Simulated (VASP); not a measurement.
WO₃ in VASP 6.6.1, single-point calculation

INCAR

```
SIGMA = 0.01
IBRION = -1
LCHARG = .FALSE.
EDIFF = 1E-7
NELM = 120
NSW = 0
LASPH = .TRUE.
METAGGA = R2SCAN
ISIF = 2
PREC = Accurate
NBANDS = 24
LWAVE = .FALSE.
LMAXMIX = 4
ALGO = Normal
ENCUT = 520
LREAL = .FALSE.
ISMEAR = 0
```

KPOINTS

```
KPOINTS created by Atomic Simulation Environment
0
Gamma
6 6 6
0 0 0
```

POSCAR

```
W  O
 1.0000000000000000
     3.7182237491999999    0.0000000000000000    0.0000000000000000
     0.0000000000000000    3.7182237491999999    0.0000000000000000
     0.0000000000000000    0.0000000000000000    3.7182237491999999
 W   O
   1   3
Cartesian
  0.0000000000000000  0.0000000000000000  0.0000000000000000
  0.0000000000000000  0.0000000000000000  1.8591118745999999
  0.0000000000000000  1.8591118745999999  0.0000000000000000
  1.8591118745999999  0.0000000000000000  0.0000000000000000
```

The recommended PBE PAW datasets give the neutral cell 32 valence electrons.

Command

```
mpirun -np 1 vasp_std
```

Problem. How does this run end, and what does it give?

Solution. It converged. Results: gap between bands v and c on the k mesh 1.03 eV; least direct gap on the k mesh 2.18 eV; pressure 21.3 GPa. Band v is the last that the valence electrons fill when counted band by band, and c is the next.

OSZICAR

```
N       E                     dE             d eps       ncg     rms          rms(c)
DAV:   1     0.239633369540E+03    0.23963E+03   -0.17128E+04   960   0.141E+03
DAV:   2    -0.802518324917E+02   -0.31989E+03   -0.30056E+03  1136   0.406E+02
DAV:   3    -0.969841444221E+02   -0.16732E+02   -0.16636E+02  1192   0.964E+01
DAV:   4    -0.971501465859E+02   -0.16600E+00   -0.16598E+00  1032   0.107E+01
DAV:   5    -0.971520367965E+02   -0.18902E-02   -0.18902E-02  1200   0.111E+00    0.609E+01
DAV:   6    -0.778329342302E+02    0.19319E+02   -0.16993E+01  1032   0.477E+01    0.124E+01
DAV:   7    -0.780055889916E+02   -0.17265E+00   -0.10574E+00  1048   0.782E+00    0.103E+01
DAV:   8    -0.780150672142E+02   -0.94782E-02   -0.14543E-01  1056   0.402E+00    0.460E+00
DAV:   9    -0.780066132802E+02    0.84539E-02   -0.14277E-02  1024   0.115E+00    0.653E-01
DAV:  10    -0.780068823492E+02   -0.26907E-03   -0.15488E-03  1064   0.317E-01    0.804E-02
DAV:  11    -0.780069391819E+02   -0.56833E-04   -0.78217E-05  1104   0.686E-02    0.889E-02
DAV:  12    -0.780069414059E+02   -0.22240E-05   -0.39021E-05  1040   0.589E-02    0.463E-03
DAV:  13    -0.780069432235E+02   -0.18176E-05   -0.17061E-06  1064   0.113E-02    0.444E-03
DAV:  14    -0.780069435541E+02   -0.33064E-06   -0.58787E-07  1096   0.623E-03    0.111E-03
DAV:  15    -0.780069434740E+02    0.80167E-07   -0.39019E-08   816   0.156E-03
   1 F= -.78006943E+02 E0= -.78006943E+02  d E =0.000000E+00
```

Standard output (part)

```
POSCAR found type information on POSCAR W O
 POSCAR found :  2 types and       4 ions
 LDA part: xc-table for (None), standard interpolation
 POSCAR, INCAR and KPOINTS ok, starting setup
 WAVECAR not read
 entering main loop
```

On sound settings r²SCAN gives a gap of 1.03 eV on its mesh and a pressure of 21.3 GPa for the intended cell.

Cost: the VASP run behind this (4 atoms in its input) took 64 s (wall time) on one MPI rank of Intel Xeon Platinum 8488C. The host was shared with other jobs, which can slow a run.
